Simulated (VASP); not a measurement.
# CaZnF4 (I4_1/a) in VASP: single point with r2SCAN

Aim: the single point of CaZnF4 with r2SCAN.

Program: VASP 6.6.1. These are calculated values, not measurements. Logs are shortened: lines on timing, memory, paths and dates and some standing lists are left out, and cuts for length are marked.

### 1 The cell of the first run

It takes space group I4_1/a (No. 88, tetragonal). The conventional cell has a = 5.258 Å, b = 5.258 Å, c = 10.992 Å, α = 90.00°, β = 90.00°, γ = 90.00°. Ca (site symmetry -4) has 8 F at 2.32 to 2.37 Å within 3.1 Å. Within 2.6 Å of Zn (site symmetry -4) lie 4 F at 1.93 Å. F (site symmetry 1) has 1 Zn at 1.93 Å and 2 Ca at 2.32 to 2.37 Å within 2.6 Å.

### 2 Single point, r2SCAN

File POSCAR:

```
CaZnF4
1.0
   -2.6290536943      2.6290536943      5.4960695783
    2.6290536943     -2.6290536943      5.4960695783
    2.6290536943      2.6290536943     -5.4960695783
Ca Zn F
2 2 8
Direct
    0.5000000000      0.5000000000      0.0000000000
    0.2500000000      0.7500000000      0.5000000000
    0.0000000000      0.0000000000      0.0000000000
    0.7500000000      0.2500000000      0.5000000000
    0.2684923873      0.3488741560      0.4390530561
    0.0988741560      0.1598211000      0.5803817687
    0.9098211000      0.8294393312      0.5609469439
    0.5794393312      0.5184923873      0.4196182313
    0.4815076127      0.9011258440      0.0609469439
    0.6511258440      0.0901789000      0.9196182313
    0.8401789000      0.4205606688      0.9390530561
    0.1705606688      0.7315076127      0.0803817687
```

File INCAR.step1:

```
ALGO = Normal
EDIFF = 1E-5
ENCUT = 660
GGA = PE
GGA_COMPAT = F
ISMEAR = -1
LASPH = T
LCHARG = F
LREAL = F
LWAVE = T
NBANDS = 62
NELM = 120
PREC = Accurate
SIGMA = 0.02
```

File INCAR.step2:

```
ALGO = Normal
EDIFF = 1E-6
ENCUT = 660
GGA_COMPAT = F
ISIF = 2
ISMEAR = -1
ISTART = 1
LASPH = T
LCHARG = F
LMIXTAU = T
LREAL = F
LWAVE = F
METAGGA = R2SCAN
NBANDS = 62
NELM = 120
PREC = Accurate
SIGMA = 0.02
```

File KPOINTS:

```
k-points
0
Gamma
  2 2 2
```

Potentials or basis: VASP PAW PBE potentials, release 64 (Ca_sv, Zn, F).

Command:

```bash
$ cat potpaw_PBE.64/Ca_sv/POTCAR potpaw_PBE.64/Zn/POTCAR potpaw_PBE.64/F/POTCAR > POTCAR
$ cp INCAR.step1 INCAR
$ mpirun -np 1 vasp_std > vasp.out
$ cp INCAR.step2 INCAR
$ mpirun -np 1 vasp_std > vasp.out
```

OUTCAR:

```text
EDIFF = 1E-6
   ENCUT = 660
   ISIF = 2
   ISMEAR = -1
   ISTART = 1
   LASPH = T
   LREAL = F
   METAGGA = R2SCAN
   NELM = 120
   PREC = Accurate

 ion  position               nearest neighbor table
   1  0.500  0.500  0.000-  12 2.32   5 2.32   7 2.32  10 2.32  11 2.37   6 2.37   8 2.37   9 2.37

   2  0.250  0.750  0.500-   9 2.32   8 2.32  11 2.32   6 2.32   7 2.37  10 2.37  12 2.37   5 2.37

   3  0.000  0.000  0.000-  10 1.93   5 1.93  12 1.93   7 1.93
   4  0.750  0.250  0.500-   6 1.93   9 1.93   8 1.93  11 1.93
   5  0.268  0.349  0.439-   3 1.93   1 2.32   2 2.37
   6  0.099  0.160  0.580-   4 1.93   2 2.32   1 2.37
   7  0.910  0.829  0.561-   3 1.93   1 2.32   2 2.37
   8  0.579  0.518  0.420-   4 1.93   2 2.32   1 2.37
   9  0.482  0.901  0.061-   4 1.93   2 2.32   1 2.37
  10  0.651  0.090  0.920-   3 1.93   1 2.32   2 2.37
  11  0.840  0.421  0.939-   4 1.93   2 2.32   1 2.37
  12  0.171  0.732  0.080-   3 1.93   1 2.32   2 2.37

  LATTYP: Found a body centered tetragonal cell.
 ALAT       =     5.2581073886
 C/A-ratio  =     2.0905124875

  Lattice vectors:

 A1 = (  -2.6290536943,   2.6290536943,   5.4960695783)
 A2 = (   2.6290536943,  -2.6290536943,   5.4960695783)
 A3 = (   2.6290536943,   2.6290536943,  -5.4960695783)

Analysis of symmetry for initial positions (statically):
=====================================================================
 Subroutine PRICEL returns:
 Original cell was already a primitive cell.

 Routine SETGRP: Setting up the symmetry group for a
 body centered tetragonal supercell.

 Subroutine GETGRP returns: Found  8 space group operations
 (whereof  4 operations were pure point group operations)
 out of a pool of 16 trial point group operations.

The static configuration has the point symmetry S_4 .
 The point group associated with its full space group is C_4h.

Analysis of symmetry for dynamics (positions and initial velocities):
=====================================================================
 Subroutine PRICEL returns:
 Original cell was already a primitive cell.

 Routine SETGRP: Setting up the symmetry group for a
 body centered tetragonal supercell.

 Subroutine GETGRP returns: Found  8 space group operations
 (whereof  4 operations were pure point group operations)
 out of a pool of 16 trial point group operations.

The dynamic configuration has the point symmetry S_4 .
 The point group associated with its full space group is C_4h.

 Subroutine INISYM returns: Found  8 space group operations
 (whereof  4 operations are pure point group operations),
 and found     1 'primitive' translations

----------------------------------------------------------------------------------------

                                     Primitive cell

  volume of cell :     151.9536

  direct lattice vectors                    reciprocal lattice vectors
    -2.629053694  2.629053694  5.496069578     0.000000000  0.190182498  0.090974103
     2.629053694 -2.629053694  5.496069578     0.190182498  0.000000000  0.090974103
     2.629053694  2.629053694 -5.496069578     0.190182498  0.190182498  0.000000000

  length of vectors
     6.635557811  6.635557811  6.635557811     0.210821418  0.210821418  0.268958669

  position of ions in fractional coordinates (direct lattice)
     0.500000000  0.500000000  0.000000000
     0.250000000  0.750000000  0.500000000
     0.000000000  0.000000000  0.000000000
     0.750000000  0.250000000  0.500000000
     0.268492387  0.348874156  0.439053056
     0.098874156  0.159821100  0.580381769
     0.909821100  0.829439331  0.560946944
     0.579439331  0.518492387  0.419618231
     0.481507613  0.901125844  0.060946944
     0.651125844  0.090178900  0.919618231
     0.840178900  0.420560669  0.939053056
     0.170560669  0.731507613  0.080381769

  ion indices of the primitive-cell ions
   primitive index   ion index
                 1           1
                 2           2
                 3           3
                 4           4
                 5           5
                 6           6
                 7           7
                 8           8
                 9           9
                10          10
                11          11
                12          12

----------------------------------------------------------------------------------------

 KPOINTS: k-points

Automatic generation of k-mesh.
 Grid dimensions read from file:
 generate k-points for:    2    2    2

 Generating k-lattice:

  Cartesian coordinates                     Fractional coordinates (reciprocal lattice)
     0.000000000  0.095091249  0.045487052     0.500000000  0.000000000 -0.000000000
     0.095091249  0.000000000  0.045487052     0.000000000  0.500000000 -0.000000000
     0.095091249  0.095091249  0.000000000     0.000000000  0.000000000  0.500000000

  Length of vectors
     0.105410709  0.105410709  0.134479334

  Shift w.r.t. Gamma in fractional coordinates (k-lattice)
     0.000000000  0.000000000  0.000000000

 Subroutine IBZKPT returns following result:
 ===========================================

 Found      4 irreducible k-points:

 Following reciprocal coordinates:
            Coordinates               Weight
  0.000000  0.000000  0.000000      1.000000
  0.500000  0.000000  0.000000      4.000000
  0.500000  0.500000  0.000000      2.000000
  0.500000  0.500000  0.500000      1.000000
   k-points           NKPTS =      4   k-points in BZ     NKDIM =      4   number of bands    NBANDS=     62
   number of dos      NEDOS =    301   number of ions     NIONS =     12
   total plane-waves  NPLWV = 175616
   dimension x,y,z NGX =    56 NGY =   56 NGZ =   56
   dimension x,y,z NGXF=   112 NGYF=  112 NGZF=  112
   ions per type =               2   2   8
   NGX,Y,Z   is equivalent  to a cutoff of  14.03, 14.03, 14.03 a.u.
   NGXF,Y,Z  is equivalent  to a cutoff of  28.06, 28.06, 28.06 a.u.
 SYSTEM =  unknown system
   PREC   = accura    normal or accurate (medium, high low for compatibility)
   ISTART =      1    job   : 0-new  1-cont  2-samecut
   ICHARG =      0    charge: 1-file 2-atom 10-const
   ISPIN  =      1    spin polarized calculation?
   LNONCOLLINEAR =      F non collinear calculations
   LSORBIT =      F    spin-orbit coupling
   LASPH  =      T    aspherical Exc in radial PAW
   ENCUT  =  660.0 eV  48.51 Ry    6.96 a.u.  13.90 13.90 13.90*2*pi/ulx,y,z
   NELM   =    120;   NELMIN=  2; NELMDL=  0     # of ELM steps
   EDIFF  = 0.1E-05   stopping-criterion for ELM
   LREAL  =      F    real-space projection
   EDIFFG = 0.1E-04   stopping-criterion for IOM
   NSW    =      0    number of steps for IOM
   IBRION =     -1    ionic relax: 0-MD 1-quasi-New 2-CG
   NFREE  =      0    steps in history (QN), initial steepest desc. (CG)
   ISIF   =      2    stress and relaxation
   ISYM   =      2    0-nonsym 1-usesym 2-fastsym
   POTIM  = 0.5000    time-step for ionic-motion
   TEBEG  =    0.0;   TEEND  =   0.0 temperature during run
   PSTRESS=    0.0 pullay stress
   NELECT =     100.0000    total number of electrons
   NUPDOWN=      -1.0000    fix difference up-down
   EMIN   =  10.00;   EMAX   =-10.00  energy-range for DOS
   EFERMI =   0.00;   METHOD = LEGACY
   ISMEAR =    -1;   SIGMA  =   0.02  broadening in eV -4-tet -1-fermi 0-gaus
   EFERMI_NEDOS =   21; number of points for ismear=-14 and -15
   IALGO  =     38    algorithm
   IMIX   =      4    mixing-type and parameters
     AMIX     =   0.40;   BMIX     =  1.00
     AMIX_MAG =   1.60;   BMIX_MAG =  1.00
  volume/ion in A,a.u.               =      12.66        85.45
  Fermi-wavevector in a.u.,A,eV,Ry     =   1.423982  2.690936 27.588864  2.027724
  Thomas-Fermi vector in A             =   2.544521
   LORBIT       =      0    0 simple, 1 ext, 2 COOP (PROOUT), +10 PAW based schemes
   METAGGA = R2SCAN    functional components
   LHFCALC =     F    Hartree Fock is set to
   AEXX    =    0.0000 exact exchange contribution
   IVDW    =     0    specifies the selected vdW correction
   LEPSILON=     F    determine dielectric tensor
   LRPA    =     F    only Hartree local field effects (RPA)
 non-spin polarized calculation
  energy-cutoff  :      660.00
  volume of cell :      151.95
 maximum number of plane-waves:      5872
 NGX is ok and might be reduce to    56
   NGX = 27   NGY = 27   NGZ = 27

 number of electron      99.9999985 magnetization

 Free energy of the ion-electron system (eV)
  ---------------------------------------------------
  ext. energy  EPLUGINS =         0.00000000
  ---------------------------------------------------
  free energy    TOTEN  =       -97.43360636 eV

  energy without entropy =      -97.43360636  energy(sigma->0) =      -97.43360636

 E-fermi :  -1.3470     XC(G=0): -10.5519

 val. band max:       -1.8072124492   @ k =   0.0000   0.0000   0.0000
 cond. band min:       4.2124523100   @ k =   0.0000   0.0000   0.0000
 fundamental gap:      6.0196647592
 Fermi energy:        -1.3470392107

 k-point     1 :       0.0000    0.0000    0.0000
  band No.  band energies     occupation
      1     -39.2854      2.00000
      2     -39.2583      2.00000
      3     -23.6577      2.00000
      4     -23.5509      2.00000
      5     -23.3610      2.00000
      6     -23.3610      2.00000
[... 54 lines left out ...]
     61       9.1815      0.00000
     62       9.2361      0.00000

 k-point     2 :       0.5000    0.0000    0.0000
  band No.  band energies     occupation
      1     -39.2785      2.00000
      2     -39.2649      2.00000
      3     -23.6797      2.00000
      4     -23.5040      2.00000
      5     -23.4609      2.00000
      6     -23.3492      2.00000
[... 54 lines left out ...]
     61       9.5885      0.00000
     62       9.6528      0.00000

 k-point     3 :       0.5000    0.5000    0.0000
  band No.  band energies     occupation
      1     -39.2716      2.00000
      2     -39.2716      2.00000
      3     -23.4761      2.00000
      4     -23.4761      2.00000
      5     -23.4677      2.00000
      6     -23.4677      2.00000
[... 54 lines left out ...]
     61       9.4408      0.00000
     62       9.4408      0.00000

 k-point     4 :       0.5000    0.5000    0.5000
  band No.  band energies     occupation
      1     -39.2718      2.00000
      2     -39.2718      2.00000
      3     -23.6196      2.00000
      4     -23.6196      2.00000
      5     -23.5309      2.00000
      6     -23.5309      2.00000
[... 54 lines left out ...]
     61       9.4351      0.00000
     62       9.4351      0.00000

------------------------ aborting loop because EDIFF is reached ----------------------------------------

  FORCE on cell =-STRESS in cart. coord.  units (eV):
  Direction    XX          YY          ZZ          XY          YZ          ZX
  --------------------------------------------------------------------------------------
  -------------------------------------------------------------------------------------
  Total        0.3657919      0.3657919      0.2209031      0.0000030      0.0000000      0.0000000
  in kB        3.8568573      3.8568573      2.3291701      0.0000316      0.0000000      0.0000000
  external PRESSURE =       3.3476283 kB  Pullay stress =       0.0000000 kB

 VOLUME and BASIS-vectors are now :
 -----------------------------------------------------------------------------
  energy-cutoff  :      660.00
  volume of cell :      151.95
      direct lattice vectors                 reciprocal lattice vectors
    -2.629053694  2.629053694  5.496069578     0.000000000  0.190182498  0.090974103
     2.629053694 -2.629053694  5.496069578     0.190182498  0.000000000  0.090974103
     2.629053694  2.629053694 -5.496069578     0.190182498  0.190182498  0.000000000

 POSITION                                       TOTAL-FORCE (eV/Angst)
 -----------------------------------------------------------------------------------
      0.00000      0.00000      5.49607        -0.000000      0.000000      0.000000
      2.62905     -0.00000      2.74803        -0.000000      0.000000      0.000000
      0.00000      0.00000      0.00000        -0.000000      0.000000      0.000000
     -0.00000      2.62905      2.74803        -0.000000      0.000000      0.000000
      1.36562      0.94297      0.98002         0.021003      0.021585      0.036390
      1.68609      1.36562     -1.76801        -0.021585      0.021003      0.036390
      1.26343      1.68609      6.47609        -0.021003     -0.021585      0.036390
      0.94297      1.26343      3.72806         0.021585     -0.021003      0.036390
      1.26343     -0.94297      7.26408        -0.021003     -0.021585     -0.036390
      0.94297      3.89249     -0.98002         0.021585     -0.021003     -0.036390
      1.36562      3.57202      1.76801         0.021003      0.021585     -0.036390
      1.68609     -1.26343      4.51605        -0.021585      0.021003     -0.036390
 -----------------------------------------------------------------------------------
    total drift:                                0.000000     -0.000000      0.000000

  FREE ENERGIE OF THE ION-ELECTRON SYSTEM (eV)
  ---------------------------------------------------
  free  energy   TOTEN  =       -97.4336063594 eV

  energy  without entropy=      -97.4336063593  energy(sigma->0) =      -97.43360636
```

Wall time 15 min (1 thread of Intel Xeon 8259CL, shared host); peak memory 0.49 GiB.

Results:

- Free energy: -97.4336 eV
- Pressure: 0.3 GPa
- Largest force: 0.047 eV/Å
- Band gap on the k mesh: 6.02 eV

Forces in eV/Å, atoms in the order of the input:
```
Ca   0.000  0.000  0.000
Ca   0.000  0.000  0.000
Zn   0.000  0.000  0.000
Zn   0.000  0.000  0.000
F    0.021  0.022  0.036
F   -0.022  0.021  0.036
F   -0.021 -0.022  0.036
F    0.022 -0.021  0.036
F   -0.021 -0.022 -0.036
F    0.022 -0.021 -0.036
F    0.021  0.022 -0.036
F   -0.022  0.021 -0.036
```

Stress tensor (GPa, compression positive):
```
0.39 0.00 0.00
0.00 0.39 0.00
0.00 0.00 0.23
```

Caveat: the k points lie up to 0.66 Å⁻¹ apart; the PAW data sets were made with another functional, which shifts forces and pressure a little.
